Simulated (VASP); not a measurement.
# ScZn3 (Fm-3m) in VASP: a series of runs

ScZn3 is run at these levels: PBEsol; tasks: single point.

Everything below comes from runs of VASP 6.6.1. Logs are shortened: lines on timing, memory, paths and dates and some standing lists are left out, and cuts for length are marked.

## Step 1: The cell of the first run

Symmetry: Fm-3m, No. 225, cubic system. Conventional cell: a = 6.313 Å, b = 6.313 Å, c = 6.313 Å, α = 90.00°, β = 90.00°, γ = 90.00°. Sc (site symmetry m-3m) has 14 Zn at 2.73 to 3.16 Å within 3.6 Å. Within 3.6 Å of Zn (site symmetry -43m) lie 4 Sc at 2.73 Å and 10 Zn at 2.73 to 3.16 Å. Zn (site symmetry m-3m) has 8 Zn at 2.73 Å and 6 Sc at 3.16 Å within 3.6 Å.

## Step 2: Single point, PBEsol

Input file INCAR:

```
ALGO = Normal
EDIFF = 1E-6
ENCUT = 520
GGA = PS
ISIF = 2
ISMEAR = 0
LASPH = T
LCHARG = F
LREAL = F
LWAVE = F
NBANDS = 32
NELM = 100
PREC = Accurate
SIGMA = 0.1
```

Input file KPOINTS:

```
k-points
0
Gamma
  5 5 5
```

Input file POSCAR:

```
ScZn3
1.0
    4.4638070000      0.0000000000      0.0000000000
    2.2319035000      3.8657702596      0.0000000000
    2.2319035000      1.2885900865      3.6446831534
Sc Zn
1 3
Direct
    0.0000000000      0.0000000000      0.0000000000
    0.2500000000      0.2500000000      0.2500000000
    0.7500000000      0.7500000000      0.7500000000
    0.5000000000      0.5000000000      0.5000000000
```

Potentials or basis: VASP PAW PBE potentials, release 64 (Sc_sv, Zn).

Started as:

```console
$ cat potpaw_PBE.64/Sc_sv/POTCAR potpaw_PBE.64/Zn/POTCAR > POTCAR
$ mpirun -np 1 vasp_std > vasp.out
```

OUTCAR:

```text
EDIFF = 1E-6
   ENCUT = 520
   GGA = PS
   ISIF = 2
   ISMEAR = 0
   LASPH = T
   LREAL = F
   NELM = 100
   PREC = Accurate

 ion  position               nearest neighbor table
   1  0.000  0.000  0.000-   3 2.73   2 2.73   3 2.73   2 2.73   3 2.73   2 2.73   2 2.73   3 2.73
                             4 3.16   4 3.16   4 3.16   4 3.16   4 3.16   4 3.16
   2  0.250  0.250  0.250-   1 2.73   4 2.73   4 2.73   1 2.73   1 2.73   4 2.73   4 2.73   1 2.73

   3  0.750  0.750  0.750-   4 2.73   1 2.73   4 2.73   1 2.73   4 2.73   1 2.73   1 2.73   4 2.73

   4  0.500  0.500  0.500-   2 2.73   3 2.73   3 2.73   2 2.73   2 2.73   3 2.73   3 2.73   2 2.73
                             1 3.16   1 3.16   1 3.16   1 3.16   1 3.16   1 3.16

  LATTYP: Found a face centered cubic cell.
 ALAT       =     6.3127763992

  Lattice vectors:

 A1 = (   4.4638070000,   0.0000000000,   0.0000000000)
 A2 = (   2.2319035000,   3.8657702596,   0.0000000000)
 A3 = (   2.2319035000,   1.2885900865,   3.6446831534)

Analysis of symmetry for initial positions (statically):
=====================================================================
 Subroutine PRICEL returns:
 Original cell was already a primitive cell.

 Routine SETGRP: Setting up the symmetry group for a
 face centered cubic supercell.

 Subroutine GETGRP returns: Found 48 space group operations
 (whereof 48 operations were pure point group operations)
 out of a pool of 48 trial point group operations.

The static configuration has the point symmetry O_h .

Analysis of symmetry for dynamics (positions and initial velocities):
=====================================================================
 Subroutine PRICEL returns:
 Original cell was already a primitive cell.

 Routine SETGRP: Setting up the symmetry group for a
 face centered cubic supercell.

 Subroutine GETGRP returns: Found 48 space group operations
 (whereof 48 operations were pure point group operations)
 out of a pool of 48 trial point group operations.

The dynamic configuration has the point symmetry O_h .

 Subroutine INISYM returns: Found 48 space group operations
 (whereof 48 operations are pure point group operations),
 and found     1 'primitive' translations

----------------------------------------------------------------------------------------

                                     Primitive cell

  volume of cell :      62.8928

  direct lattice vectors                    reciprocal lattice vectors
     4.463807000  0.000000000  0.000000000     0.224024023 -0.129340330 -0.091457424
     2.231903500  3.865770260  0.000000000     0.000000000  0.258680659 -0.091457424
     2.231903500  1.288590086  3.644683153     0.000000000  0.000000000  0.274372273

  length of vectors
     4.463807000  4.463807000  4.463807000     0.274372273  0.274372273  0.274372273

  position of ions in fractional coordinates (direct lattice)
     0.000000000  0.000000000  0.000000000
     0.250000000  0.250000000  0.250000000
     0.750000000  0.750000000  0.750000000
     0.500000000  0.500000000  0.500000000

  ion indices of the primitive-cell ions
   primitive index   ion index
                 1           1
                 2           2
                 3           3
                 4           4

----------------------------------------------------------------------------------------

 KPOINTS: k-points

Automatic generation of k-mesh.
 Grid dimensions read from file:
 generate k-points for:    5    5    5

 Generating k-lattice:

  Cartesian coordinates                     Fractional coordinates (reciprocal lattice)
     0.044804805 -0.025868066 -0.018291485     0.200000000  0.000000000 -0.000000000
     0.000000000  0.051736132 -0.018291485     0.000000000  0.200000000 -0.000000000
     0.000000000  0.000000000  0.054874455     0.000000000  0.000000000  0.200000000

  Length of vectors
     0.054874455  0.054874455  0.054874455

  Shift w.r.t. Gamma in fractional coordinates (k-lattice)
     0.000000000  0.000000000  0.000000000

 Subroutine IBZKPT returns following result:
 ===========================================

 Found     10 irreducible k-points:

 Following reciprocal coordinates:
            Coordinates               Weight
  0.000000  0.000000  0.000000      1.000000
  0.200000 -0.000000 -0.000000      8.000000
  0.400000 -0.000000 -0.000000      8.000000
  0.200000  0.200000 -0.000000      6.000000
  0.400000  0.200000 -0.000000     24.000000
 -0.400000  0.200000  0.000000     24.000000
 -0.200000  0.200000  0.000000     12.000000
  0.400000  0.400000 -0.000000      6.000000
 -0.400000  0.400000  0.000000     12.000000
 -0.400000  0.400000  0.200000     24.000000
   k-points           NKPTS =     10   k-points in BZ     NKDIM =     10   number of bands    NBANDS=     32
   number of dos      NEDOS =    301   number of ions     NIONS =      4
   total plane-waves  NPLWV =  46656
   dimension x,y,z NGX =    36 NGY =   36 NGZ =   36
   dimension x,y,z NGXF=    72 NGYF=   72 NGZF=   72
   ions per type =               1   3
   NGX,Y,Z   is equivalent  to a cutoff of  13.41, 13.41, 13.41 a.u.
   NGXF,Y,Z  is equivalent  to a cutoff of  26.82, 26.82, 26.82 a.u.
 SYSTEM =  unknown system
   PREC   = accura    normal or accurate (medium, high low for compatibility)
   ISTART =      0    job   : 0-new  1-cont  2-samecut
   ICHARG =      2    charge: 1-file 2-atom 10-const
   ISPIN  =      1    spin polarized calculation?
   LNONCOLLINEAR =      F non collinear calculations
   LSORBIT =      F    spin-orbit coupling
   LASPH  =      T    aspherical Exc in radial PAW
   ENCUT  =  520.0 eV  38.22 Ry    6.18 a.u.   8.30  8.30  8.30*2*pi/ulx,y,z
   NELM   =    100;   NELMIN=  2; NELMDL= -5     # of ELM steps
   EDIFF  = 0.1E-05   stopping-criterion for ELM
   LREAL  =      F    real-space projection
   EDIFFG = 0.1E-04   stopping-criterion for IOM
   NSW    =      0    number of steps for IOM
   IBRION =     -1    ionic relax: 0-MD 1-quasi-New 2-CG
   NFREE  =      0    steps in history (QN), initial steepest desc. (CG)
   ISIF   =      2    stress and relaxation
   ISYM   =      2    0-nonsym 1-usesym 2-fastsym
   POTIM  = 0.5000    time-step for ionic-motion
   TEBEG  =    0.0;   TEEND  =   0.0 temperature during run
   PSTRESS=    0.0 pullay stress
   NELECT =      47.0000    total number of electrons
   NUPDOWN=      -1.0000    fix difference up-down
   EMIN   =  10.00;   EMAX   =-10.00  energy-range for DOS
   EFERMI =   0.00;   METHOD = LEGACY
   ISMEAR =     0;   SIGMA  =   0.10  broadening in eV -4-tet -1-fermi 0-gaus
   EFERMI_NEDOS =   21; number of points for ismear=-14 and -15
   IALGO  =     38    algorithm
   IMIX   =      4    mixing-type and parameters
     AMIX     =   0.40;   BMIX     =  1.00
     AMIX_MAG =   1.60;   BMIX_MAG =  1.00
  volume/ion in A,a.u.               =      15.72       106.11
  Fermi-wavevector in a.u.,A,eV,Ry     =   1.485618  2.807410 30.028870  2.207060
  Thomas-Fermi vector in A             =   2.599007
   LORBIT       =      0    0 simple, 1 ext, 2 COOP (PROOUT), +10 PAW based schemes
   GGA     = PS    functional components
   LHFCALC =     F    Hartree Fock is set to
   AEXX    =    0.0000 exact exchange contribution
   IVDW    =     0    specifies the selected vdW correction
   LEPSILON=     F    determine dielectric tensor
   LRPA    =     F    only Hartree local field effects (RPA)
 non-spin polarized calculation
 Gauss-broadening in eV      SIGMA  =   0.10
  energy-cutoff  :      520.00
  volume of cell :       62.89
 maximum number of plane-waves:      1708
 NGX is ok and might be reduce to    36
   NGX = 17   NGY = 17   NGZ = 17

 number of electron      46.9999958 magnetization

 Free energy of the ion-electron system (eV)
  ---------------------------------------------------
  ext. energy  EPLUGINS =         0.00000000
  ---------------------------------------------------
  free energy    TOTEN  =       -12.56360337 eV

  energy without entropy =      -12.55175634  energy(sigma->0) =      -12.55767986

 E-fermi :   3.9449     XC(G=0): -11.6720

 val. band max:        3.8753647775   @ k =  -0.2000   0.2000   0.0000
 cond. band min:       4.0189229018   @ k =  -0.4000   0.2000   0.0000
 fundamental gap:      0.1435581243
 Fermi energy:         3.9448815569

 k-point     1 :       0.0000    0.0000    0.0000
  band No.  band energies     occupation
      1     -45.4581      2.00000
      2     -24.2371      2.00000
      3     -24.2371      2.00000
      4     -24.2371      2.00000
      5      -5.6516      2.00000
      6      -4.1828      2.00000
[... 24 lines left out ...]
     31      10.1208      0.00000
     32      10.1208      0.00000

 k-point     2 :       0.2000   -0.0000   -0.0000
  band No.  band energies     occupation
      1     -45.4578      2.00000
      2     -24.2445      2.00000
      3     -24.2381      2.00000
      4     -24.2381      2.00000
      5      -5.1764      2.00000
      6      -4.1001      2.00000
[... 24 lines left out ...]
     31       8.7541      0.00000
     32       8.7541      0.00000

 k-point     3 :       0.4000   -0.0000   -0.0000
  band No.  band energies     occupation
      1     -45.4571      2.00000
      2     -24.2563      2.00000
      3     -24.2397      2.00000
      4     -24.2397      2.00000
      5      -4.1582      2.00000
      6      -3.9573      2.00000
[... 24 lines left out ...]
     31       9.0766      0.00000
     32       9.8262      0.00000

 k-point     4 :       0.2000    0.2000   -0.0000
  band No.  band energies     occupation
      1     -45.4576      2.00000
      2     -24.2446      2.00000
      3     -24.2395      2.00000
      4     -24.2395      2.00000
      5      -5.0217      2.00000
      6      -4.0949      2.00000
[... 164 lines left out ...]
     31      12.1138      0.00000
     32      12.1139      0.00000

 k-point     9 :      -0.4000    0.4000    0.0000
  band No.  band energies     occupation
      1     -45.4567      2.00000
      2     -24.2552      2.00000
      3     -24.2473      2.00000
      4     -24.2431      2.00000
      5      -4.1912      2.00000
      6      -4.1461      2.00000
[... 24 lines left out ...]
     31      11.4810      0.00000
     32      12.1885      0.00000

 k-point    10 :      -0.4000    0.4000    0.2000
  band No.  band energies     occupation
      1     -45.4568      2.00000
      2     -24.2532      2.00000
      3     -24.2479      2.00000
      4     -24.2430      2.00000
      5      -4.1130      2.00000
      6      -4.0676      2.00000
[... 24 lines left out ...]
     31      10.0937      0.00000
     32      11.9844      0.00000

------------------------ aborting loop because EDIFF is reached ----------------------------------------

  FORCE on cell =-STRESS in cart. coord.  units (eV):
  Direction    XX          YY          ZZ          XY          YZ          ZX
  --------------------------------------------------------------------------------------
  -------------------------------------------------------------------------------------
  Total       -0.9270858     -0.9270858     -0.9270858     -0.0000000      0.0000000      0.0000000
  in kB      -23.6172481    -23.6172481    -23.6172481     -0.0000000      0.0000000      0.0000000
  external PRESSURE =     -23.6172481 kB  Pullay stress =       0.0000000 kB

 VOLUME and BASIS-vectors are now :
 -----------------------------------------------------------------------------
  energy-cutoff  :      520.00
  volume of cell :       62.89
      direct lattice vectors                 reciprocal lattice vectors
     4.463807000  0.000000000  0.000000000     0.224024023 -0.129340330 -0.091457424
     2.231903500  3.865770260  0.000000000     0.000000000  0.258680659 -0.091457424
     2.231903500  1.288590086  3.644683153     0.000000000  0.000000000  0.274372273

 POSITION                                       TOTAL-FORCE (eV/Angst)
 -----------------------------------------------------------------------------------
      0.00000      0.00000      0.00000         0.000000      0.000000      0.000000
      2.23190      1.28859      0.91117        -0.000000     -0.000000      0.000000
      6.69571      3.86577      2.73351         0.000000      0.000000     -0.000000
      4.46381      2.57718      1.82234         0.000000      0.000000      0.000000
 -----------------------------------------------------------------------------------
    total drift:                                0.000000      0.000000      0.000000

  FREE ENERGIE OF THE ION-ELECTRON SYSTEM (eV)
  ---------------------------------------------------
  free  energy   TOTEN  =       -12.5636033746 eV

  energy  without entropy=      -12.5517563368  energy(sigma->0) =      -12.55767986
```

Run time: 35 s. Hardware: 1 thread of Intel Xeon Platinum 8175M at 2.50GHz (Skylake/Cascade Lake), shared host; peak memory 0.2 GiB.

Results:

```
Free energy            : -12.5636 eV
Pressure               : -2.4 GPa
Band gap on the k mesh : zero (an odd number of electrons rules out a gap without spin polarisation)
```

Caveat: the PAW data sets were made with another functional, which shifts forces and pressure a little.

## Step 3: Single point, PBEsol

Input file INCAR:

```
SYSTEM = ScZn3
  PREC = Accurate
  ENCUT = 520
  EDIFF = 1E-6
  ISMEAR = 0
  SIGMA = 0.1
  LREAL = .False.
  LASPH = .True.
  NELM = 60
  ALGO = Normal
  ISIF = 2
  LWAVE = .False.
  LCHARG = .False.
  GGA = PS
  NBANDS = 32
```

Input file KPOINTS:

```
Automatic mesh
0
Gamma
  5 5 5
  0 0 0
```

POSCAR is that of step 2.

Potentials or basis: VASP PAW PBE potentials, release 64 (Sc_sv, Zn).

Started as:

```console
$ cat potpaw_PBE.64/Sc_sv/POTCAR potpaw_PBE.64/Zn/POTCAR > POTCAR
$ mpirun -np 1 vasp_std > vasp.out
```

Wall time 40 s (1 thread of Intel Xeon Platinum 8175M at 2.50GHz (Skylake/Cascade Lake), shared host); peak memory 0.2 GiB.

Results (log left out):

| Quantity | Value |
| --- | --- |
| Free energy | -12.5636 eV |
| Pressure | -2.4 GPa |
| Band gap on the k mesh | zero (an odd number of electrons rules out a gap without spin polarisation) |

Levels at points of the mesh, in eV from the Fermi level:
```tsv
k point	band 20	band 21	band 22	band 23	band 24	band 25	band 26	band 27
(0.00, 0.00, 0.00)	-7.20	-0.94	-0.94	-0.94	1.40	1.44	1.44	2.81
```

Caveat: the PAW data sets were made with another functional, which shifts forces and pressure a little.
